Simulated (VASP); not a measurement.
# MnSe (F-43m) in VASP: further runs

One crystal, MnSe, is run at these levels: PBEsol+U; tasks: single point.

All numbers are computed with VASP 6.6.1; they aren't measurements. Logs are shortened: lines on timing, memory, paths and dates and some standing lists are left out, and cuts for length are marked.

## (1) The structure

The structure is cubic, space group F-43m (No. 216). The conventional cell has a = 5.513 Å, b = 5.513 Å, c = 5.513 Å, α = 90.00°, β = 90.00°, γ = 90.00°. Mn (site symmetry -43m) has 4 Se at 2.39 Å as nearest neighbours. Se (site symmetry -43m) has 4 Mn at 2.39 Å as nearest neighbours.

## (2) Single point, PBEsol+U, collinear spin, typed start

INCAR reads:

```
SYSTEM = MnSe
PREC = Accurate
ENCUT = 520
EDIFF = 1E-6
ISMEAR = -1
SIGMA = 0.05
LREAL = .FALSE.
LASPH = .TRUE.
NELM = 150
ALGO = Normal
ISIF = 2
LWAVE = .FALSE.
LCHARG = .FALSE.
ISPIN = 2
MAGMOM = 4.5 0
LORBIT = 11
LMAXMIX = 4
LDAU = .TRUE.
LDAUTYPE = 2
LDAUL = 2 -1
LDAUU = 2 0
LDAUJ = 0 0
LDAUPRINT = 1
GGA = PS
NBANDS = 20
```

KPOINTS reads:

```
Automatic mesh
0
G
  5 5 5
  0 0 0
```

POSCAR reads:

```
MnSe
1.0
    0.0000000000      2.7565505700      2.7565505700
    2.7565505700      0.0000000000      2.7565505700
    2.7565505700      2.7565505700      0.0000000000
Mn Se
1 1
Direct
    0.0000000000      0.0000000000      0.0000000000
    0.2500000000      0.2500000000      0.2500000000
```

Potentials or basis: VASP PAW PBE potentials, release 64 (Mn_pv, Se).

The run is started by

```console
$ cat potpaw_PBE.64/Mn_pv/POTCAR potpaw_PBE.64/Se/POTCAR > POTCAR
$ mpirun -np 1 vasp_std > vasp.out
```

OUTCAR:

```text
SYSTEM = MnSe
   PREC = Accurate
   ENCUT = 520
   EDIFF = 1E-6
   ISMEAR = -1
   LREAL = .FALSE.
   LASPH = .TRUE.
   NELM = 150
   ISIF = 2
   ISPIN = 2
   LORBIT = 11
   GGA = PS

 ion  position               nearest neighbor table
   1  0.000  0.000  0.000-   2 2.39   2 2.39   2 2.39   2 2.39
   2  0.250  0.250  0.250-   1 2.39   1 2.39   1 2.39   1 2.39

  LATTYP: Found a face centered cubic cell.
 ALAT       =     5.5131011400

  Lattice vectors:

 A1 = (   0.0000000000,   2.7565505700,   2.7565505700)
 A2 = (   2.7565505700,   0.0000000000,   2.7565505700)
 A3 = (   2.7565505700,   2.7565505700,   0.0000000000)

Analysis of symmetry for initial positions (statically):
=====================================================================
 Subroutine PRICEL returns:
 Original cell was already a primitive cell.

 Routine SETGRP: Setting up the symmetry group for a
 face centered cubic supercell.

 Subroutine GETGRP returns: Found 24 space group operations
 (whereof 24 operations were pure point group operations)
 out of a pool of 48 trial point group operations.

The static configuration has the point symmetry T_d .

Analysis of symmetry for dynamics (positions and initial velocities):
=====================================================================
 Subroutine PRICEL returns:
 Original cell was already a primitive cell.

 Routine SETGRP: Setting up the symmetry group for a
 face centered cubic supercell.

 Subroutine GETGRP returns: Found 24 space group operations
 (whereof 24 operations were pure point group operations)
 out of a pool of 48 trial point group operations.

The dynamic configuration has the point symmetry T_d .

Analysis of structural, dynamic, and magnetic symmetry:
=====================================================================
 Subroutine PRICEL returns:
 Original cell was already a primitive cell.

 Routine SETGRP: Setting up the symmetry group for a
 face centered cubic supercell.

 Subroutine GETGRP returns: Found 24 space group operations
 (whereof 24 operations were pure point group operations)
 out of a pool of 48 trial point group operations.

The overall configuration has the point symmetry T_d .

 Subroutine INISYM returns: Found 24 space group operations
 (whereof 24 operations are pure point group operations),
 and found     1 'primitive' translations

----------------------------------------------------------------------------------------

                                     Primitive cell

  volume of cell :      41.8917

  direct lattice vectors                    reciprocal lattice vectors
     0.000000000  2.756550570  2.756550570    -0.181386115  0.181386115  0.181386115
     2.756550570  0.000000000  2.756550570     0.181386115 -0.181386115  0.181386115
     2.756550570  2.756550570  0.000000000     0.181386115  0.181386115 -0.181386115

  length of vectors
     3.898351201  3.898351201  3.898351201     0.314169968  0.314169968  0.314169968

  position of ions in fractional coordinates (direct lattice)
     0.000000000  0.000000000  0.000000000
     0.250000000  0.250000000  0.250000000

  ion indices of the primitive-cell ions
   primitive index   ion index
                 1           1
                 2           2

----------------------------------------------------------------------------------------

 KPOINTS: Automatic mesh

Automatic generation of k-mesh.
 Grid dimensions read from file:
 generate k-points for:    5    5    5

 Generating k-lattice:

  Cartesian coordinates                     Fractional coordinates (reciprocal lattice)
    -0.036277223  0.036277223  0.036277223     0.200000000  0.000000000  0.000000000
     0.036277223 -0.036277223  0.036277223     0.000000000  0.200000000  0.000000000
     0.036277223  0.036277223 -0.036277223     0.000000000  0.000000000  0.200000000

  Length of vectors
     0.062833994  0.062833994  0.062833994

  Shift w.r.t. Gamma in fractional coordinates (k-lattice)
     0.000000000  0.000000000  0.000000000

 Subroutine IBZKPT returns following result:
 ===========================================

 Found     10 irreducible k-points:

 Following reciprocal coordinates:
            Coordinates               Weight
  0.000000  0.000000  0.000000      1.000000
  0.200000  0.000000  0.000000      8.000000
  0.400000  0.000000  0.000000      8.000000
  0.200000  0.200000  0.000000      6.000000
  0.400000  0.200000  0.000000     24.000000
 -0.400000  0.200000  0.000000     24.000000
 -0.200000  0.200000  0.000000     12.000000
  0.400000  0.400000  0.000000      6.000000
 -0.400000  0.400000  0.000000     12.000000
 -0.400000  0.400000  0.200000     24.000000
   k-points           NKPTS =     10   k-points in BZ     NKDIM =     10   number of bands    NBANDS=     20
   number of dos      NEDOS =    301   number of ions     NIONS =      2
   total plane-waves  NPLWV =  27000
   dimension x,y,z NGX =    30 NGY =   30 NGZ =   30
[... 80 lines left out ...]
  o =  0.1190  v =  0.0000  0.0000  0.0000  0.0000  0.0000  1.0000  0.0000  0.0000  0.0000  0.0000      0.0000  0.0000  0.0000  0.0000  0.0000  0.0000  0.0000  0.0000  0.0000  0.0000
  o =  0.1190  v =  0.0000  0.0000  0.0000  0.0000  0.0000  0.0000  0.8036 -0.0000 -0.5952  0.0000      0.0000  0.0000  0.0000  0.0000  0.0000  0.0000  0.0000  0.0000  0.0000  0.0000
  o =  0.1190  v =  0.0000  0.0000  0.0000  0.0000  0.0000  0.0000 -0.5952  0.0000 -0.8036 -0.0000      0.0000  0.0000  0.0000  0.0000  0.0000  0.0000  0.0000  0.0000  0.0000  0.0000
  o =  0.9098  v =  1.0000  0.0000  0.0000  0.0000  0.0000  0.0000  0.0000  0.0000  0.0000  0.0000      0.0000  0.0000  0.0000  0.0000  0.0000  0.0000  0.0000  0.0000  0.0000  0.0000
  o =  0.9098  v =  0.0000  0.7586 -0.0000 -0.6516 -0.0000  0.0000  0.0000  0.0000  0.0000  0.0000      0.0000  0.0000  0.0000  0.0000  0.0000  0.0000  0.0000  0.0000  0.0000  0.0000
  o =  0.9098  v =  0.0000  0.6516 -0.0000  0.7586  0.0000  0.0000  0.0000  0.0000  0.0000  0.0000      0.0000  0.0000  0.0000  0.0000  0.0000  0.0000  0.0000  0.0000  0.0000  0.0000
  o =  0.9183  v =  0.0000 -0.0000 -1.0000  0.0000  0.0048  0.0000  0.0000  0.0000  0.0000  0.0000      0.0000  0.0000  0.0000  0.0000  0.0000  0.0000  0.0000  0.0000  0.0000  0.0000
  o =  0.9183  v =  0.0000 -0.0000  0.0048 -0.0000  1.0000  0.0000  0.0000  0.0000  0.0000  0.0000      0.0000  0.0000  0.0000  0.0000  0.0000  0.0000  0.0000  0.0000  0.0000  0.0000

 number of electron      19.0000000 magnetization       4.7174934

 Free energy of the ion-electron system (eV)
  ---------------------------------------------------
  ext. energy  EPLUGINS =         0.00000000
  ---------------------------------------------------
  free energy    TOTEN  =       -12.84633071 eV

  energy without entropy =      -12.83960864  energy(sigma->0) =      -12.84296967

 E-fermi :   5.1490     XC(G=0): -10.0766

 val. band max:        5.0491633862   @ k =  -0.4000   0.4000   0.0000
 cond. band min:       5.2633678616   @ k =   0.2000   0.0000   0.0000
 fundamental gap:      0.2142044754
 Fermi energy:         5.1489556505

 spin component 1

 k-point     1 :       0.0000    0.0000    0.0000
  band No.  band energies     occupation
      1     -45.5475      1.00000
      2     -45.5475      1.00000
      3     -45.5475      1.00000
      4      -9.6437      1.00000
      5      -0.5488      1.00000
      6      -0.5488      1.00000
[... 12 lines left out ...]
     19      16.4186      0.00000
[... 190 lines left out ...]
      3     -45.5493      1.00000
      4      -8.5916      1.00000
      5      -0.9872      1.00000
      6      -0.3886      1.00000
[... 12 lines left out ...]
     19      19.8510      0.00000
     20      20.7360      0.00000
 Fermi energy:         5.1489556505

 spin component 2

 k-point     1 :       0.0000    0.0000    0.0000
  band No.  band energies     occupation
      1     -41.1119      1.00000
      2     -41.1119      1.00000
      3     -41.1119      1.00000
      4      -9.3705      1.00000
      5       1.8688      1.00000
      6       1.8688      1.00000
[... 12 lines left out ...]
     19      17.6959      0.00000
[... 191 lines left out ...]
      4      -8.3297      1.00000
      5       0.0356      1.00000
      6       0.8423      1.00000
[... 12 lines left out ...]
     19      20.3704      0.00000
     20      21.5624      0.00000

------------------------ aborting loop because EDIFF is reached ----------------------------------------

  FORCE on cell =-STRESS in cart. coord.  units (eV):
  Direction    XX          YY          ZZ          XY          YZ          ZX
  --------------------------------------------------------------------------------------
  -------------------------------------------------------------------------------------
  Total        3.6067871      3.6067871      3.6067871      0.0000000      0.0000000     -0.0000000
  in kB      137.9441227    137.9441227    137.9441227      0.0000000      0.0000000     -0.0000000
  external PRESSURE =     137.9441227 kB  Pullay stress =       0.0000000 kB

 VOLUME and BASIS-vectors are now :
 -----------------------------------------------------------------------------
  energy-cutoff  :      520.00
  volume of cell :       41.89
      direct lattice vectors                 reciprocal lattice vectors
     0.000000000  2.756550570  2.756550570    -0.181386115  0.181386115  0.181386115
     2.756550570  0.000000000  2.756550570     0.181386115 -0.181386115  0.181386115
     2.756550570  2.756550570  0.000000000     0.181386115  0.181386115 -0.181386115

 POSITION                                       TOTAL-FORCE (eV/Angst)
 -----------------------------------------------------------------------------------
      0.00000      0.00000      0.00000        -0.000000      0.000000     -0.000000
      1.37828      1.37828      1.37828         0.000000     -0.000000      0.000000
 -----------------------------------------------------------------------------------
    total drift:                               -0.000000     -0.000000     -0.000000

  FREE ENERGIE OF THE ION-ELECTRON SYSTEM (eV)
  ---------------------------------------------------
  free  energy   TOTEN  =       -12.8463307094 eV

  energy  without entropy=      -12.8396086358  energy(sigma->0) =      -12.84296967

 total charge

# of ion       s       p       d       tot
------------------------------------------
    1        0.308   6.284   4.962  11.554
    2        1.437   2.536   0.049   4.022
--------------------------------------------------
tot          1.745   8.820   5.011  15.576

 magnetization (x)

# of ion       s       p       d       tot
------------------------------------------
    1        0.053   0.080   4.139   4.271
    2        0.007   0.016   0.029   0.052
--------------------------------------------------
tot          0.060   0.096   4.168   4.323
```

It took 23 s on 1 thread of Intel Xeon Platinum 8488C (Sapphire Rapids), shared host; peak memory 0.19 GiB.

Results:

```yaml
Free_energy: -12.8463 eV
Pressure: 13.8 GPa
Band_gap_on_the_k_mesh: none (metal or under the smearing width)
Net_moment: 4.72 μB per cell
Site_moments: Mn +4.27; Se +0.05 μB
Valence_electrons_inside_the_program's_atomic_spheres: Mn 11.55; Se 4.02
```

Eigenvalues of the final occupation matrices:
```
    site  spin  trace               eigenvalues
site 1 d     1   4.57  0.91 0.91 0.91 0.92 0.92
site 1 d     2   0.42  0.03 0.03 0.12 0.12 0.12
```

Caveat: the k mesh is coarse (spacing up to 0.39 Å⁻¹), so the values aren't converged; the PAW data sets were made with another functional, which shifts forces and pressure a little; a cell with one magnetic atom can't hold antiferromagnetic order, which such compounds often take.

## (3) Single point, PBEsol+U, collinear spin, typed start

This run uses another cell than the first one, of 22.18 Å³/atom, 1.059 times its volume.

INCAR reads:

```
SYSTEM = MnSe
PREC     = Accurate       ! precision mode
ENCUT    = 520            ! plane-wave cutoff, eV
EDIFF    = 1E-6           ! SCF threshold, eV
ISMEAR   = -1             ! smearing method
SIGMA    = 0.05           ! smearing width, eV
LREAL    = .False.        ! projectors in reciprocal space
LASPH    = .True.         ! aspherical terms in the spheres
NELM     = 150            ! most SCF steps
ALGO     = Normal         ! electronic algorithm
ISIF     = 2              ! what is computed and relaxed
LWAVE    = .False.        ! write WAVECAR
LCHARG   = .True.         ! write CHGCAR
ISPIN    = 2              ! spin polarisation
MAGMOM   = 4.5 0          ! initial moments
LORBIT   = 11             ! projections on sites
LMAXMIX  = 4              ! l up to which the mixer works
LDAU     = .True.         ! DFT+U
LDAUTYPE = 2            
LDAUL    = 2 -1           ! shell
LDAUU    = 2 0            ! U, eV
LDAUJ    = 0 0          
LDAUPRINT= 1            
GGA      = PS             ! functional
LELF     = .True.         ! ELF
LVHAR    = .True.       
NBANDS   = 20             ! bands
```

KPOINTS reads:

```
regular mesh
0
Gamma
  5 5 5
  0 0 0
```

POSCAR reads:

```
MnSe
1.0
    0.0000000000      2.8095741100      2.8095741100
    2.8095741100      0.0000000000      2.8095741100
    2.8095741100      2.8095741100      0.0000000000
Mn Se
1 1
Direct
    0.0000000000      0.0000000000      0.0000000000
    0.2500000000      0.2500000000      0.2500000000
```

Potentials or basis: VASP PAW PBE potentials, release 64 (Mn_pv, Se).

The run is started by

```console
$ cat potpaw_PBE.64/Mn_pv/POTCAR potpaw_PBE.64/Se/POTCAR > POTCAR
$ mpirun -np 1 vasp_std > vasp.out
```

It took 29 s on 1 thread of Intel Xeon Platinum 8488C (Sapphire Rapids), shared host; peak memory 0.19 GiB.

The run converged. Its results:

| Item | Value |
| --- | --- |
| Free energy | -13.0337 eV |
| Pressure | 10.4 GPa |
| Band gap on the k mesh | none (metal or under the smearing width) |
| Net moment | 4.94 μB per cell |
| Site moments | Mn +4.41; Se +0.08 μB |
| Valence electrons inside the program's atomic spheres | Mn 11.48; Se 4.00 |

Levels at points of the mesh, in eV from the Fermi level:
Spin up:
| k point | band 9 | band 10 | band 11 | band 12 | band 13 | band 14 | band 15 | band 16 |
| --- | --- | --- | --- | --- | --- | --- | --- | --- |
| (0.00, 0.00, 0.00) | -4.30 | 0.28 | 0.28 | 0.28 | 0.88 | 5.50 | 5.50 | 5.50 |
Spin down:
```
           k point  band 5  band 6  band 7  band 8  band 9  band 10
(0.00, 0.00, 0.00)   -3.11   -3.11   -3.11    1.27    1.27     1.78
```

Eigenvalues of the final occupation matrices:
```tsv
site	spin	trace	eigenvalues
site 1 d	1	4.61	0.92 0.92 0.92 0.92 0.92
site 1 d	2	0.33	0.03 0.03 0.09 0.09 0.09
```

Caveat: the k mesh is coarse (spacing up to 0.39 Å⁻¹), so the values aren't converged; the PAW data sets were made with another functional, which shifts forces and pressure a little; a cell with one magnetic atom can't hold antiferromagnetic order, which such compounds often take. The state reached can hang on the start; a lower one may exist.

## (4) Single point, PBEsol+U, collinear spin, typed start

This run uses another cell than the first one, of 24.64 Å³/atom, 1.176 times its volume.

INCAR reads:

```
SYSTEM = MnSe
  PREC = Accurate
  ENCUT = 520
  EDIFF = 1E-6
  ISMEAR = -1
  SIGMA = 0.05
  LREAL = .False.
  LASPH = .True.
  NELM = 150
  ALGO = Normal
  ISIF = 2
  LWAVE = .False.
  LCHARG = .False.
  ISPIN = 2
  MAGMOM = 1.35 0
  LORBIT = 11
  LMAXMIX = 4
  LDAU = .True.
  LDAUTYPE = 2
  LDAUL = 2 -1
  LDAUU = 2 0
  LDAUJ = 0 0
  LDAUPRINT = 1
  GGA = PS
  NBANDS = 20
```

KPOINTS reads:

```
Automatic mesh
0
Gamma
  5 5 5
  0 0 0
```

POSCAR reads:

```
MnSe
1.0
    0.0000000000      2.9100000000      2.9100000000
    2.9100000000      0.0000000000      2.9100000000
    2.9100000000      2.9100000000      0.0000000000
Mn Se
1 1
Direct
    0.0000000000      0.0000000000      0.0000000000
    0.2500000000      0.2500000000      0.2500000000
```

The run is started by

```console
$ cat potpaw_PBE.64/Mn_pv/POTCAR potpaw_PBE.64/Se/POTCAR > POTCAR
$ mpirun -np 1 vasp_std > vasp.out
```

Wall time 26 s (1 thread of Intel Xeon Platinum 8488C (Sapphire Rapids), shared host); peak memory 0.2 GiB.

Results (log left out):

| Quantity | Value |
| --- | --- |
| Free energy | -13.2232 eV |
| Pressure | 2.5 GPa |
| Band gap on the k mesh | 0.44 eV, indirect (least direct gap 0.54 eV) |
| Net moment | 5.00 μB per cell |
| Site moments | Mn +4.48; Se +0.06 μB |
| Valence electrons inside the program's atomic spheres | Mn 11.37; Se 3.94 |

Levels at points of the mesh, in eV from the valence-band top:
Spin up:
```
           k point  band 10  band 11  band 12  band 13  band 14  band 15
(0.00, 0.00, 0.00)     0.00     0.00     0.00     0.54     5.35     5.35
```
Spin down:
```tsv
k point	band 3	band 4	band 5	band 6	band 7	band 8	band 9	band 10	band 11	band 12
(0.00, 0.00, 0.00)	-46.20	-13.66	-2.74	-2.74	-2.74	1.46	1.46	1.50	3.54	3.54
```

Eigenvalues of the final occupation matrices:
```
    site  spin  trace               eigenvalues
site 1 d     1   4.63  0.92 0.92 0.93 0.93 0.93
site 1 d     2   0.27  0.02 0.02 0.07 0.07 0.07
```

Caveat: the PAW data sets were made with another functional, which shifts forces and pressure a little; an odd mesh through Γ misses points on the zone boundary, where band edges often lie; a cell with one magnetic atom can't hold antiferromagnetic order, which such compounds often take.

## (5) Overview

| cell | mesh quality | gap on the mesh (eV) | pressure (GPa) | moment (μB) |
| --- | --- | --- | --- | --- |
| F-43m, 20.95 Å³/atom | coarse | none | 13.8 | 4.72 |
| F-43m, 22.18 Å³/atom | coarse | none | 10.4 | 4.94 |
| F-43m, 24.64 Å³/atom | not flagged | 0.44 | 2.5 | 5.00 |

Alike in all rows: task single point; level PBEsol+U; potentials or basis VASP PAW PBE potentials, release 64 (Mn_pv, Se); spin collinear, typed start; Mn d U = 2.0 eV; k mesh 5 × 5 × 5; cutoff (eV) 520; smearing fermi-dirac 0.05 eV.

Caveats: some runs use coarse meshes; the PAW data sets were made with another functional, which shifts forces and pressure a little; a cell with one magnetic atom can't hold antiferromagnetic order, which such compounds often take; an odd mesh through Γ misses points on the zone boundary, where band edges often lie (some runs).

Total energies depend on the potentials used, so only differences within one code and one set of settings carry meaning.
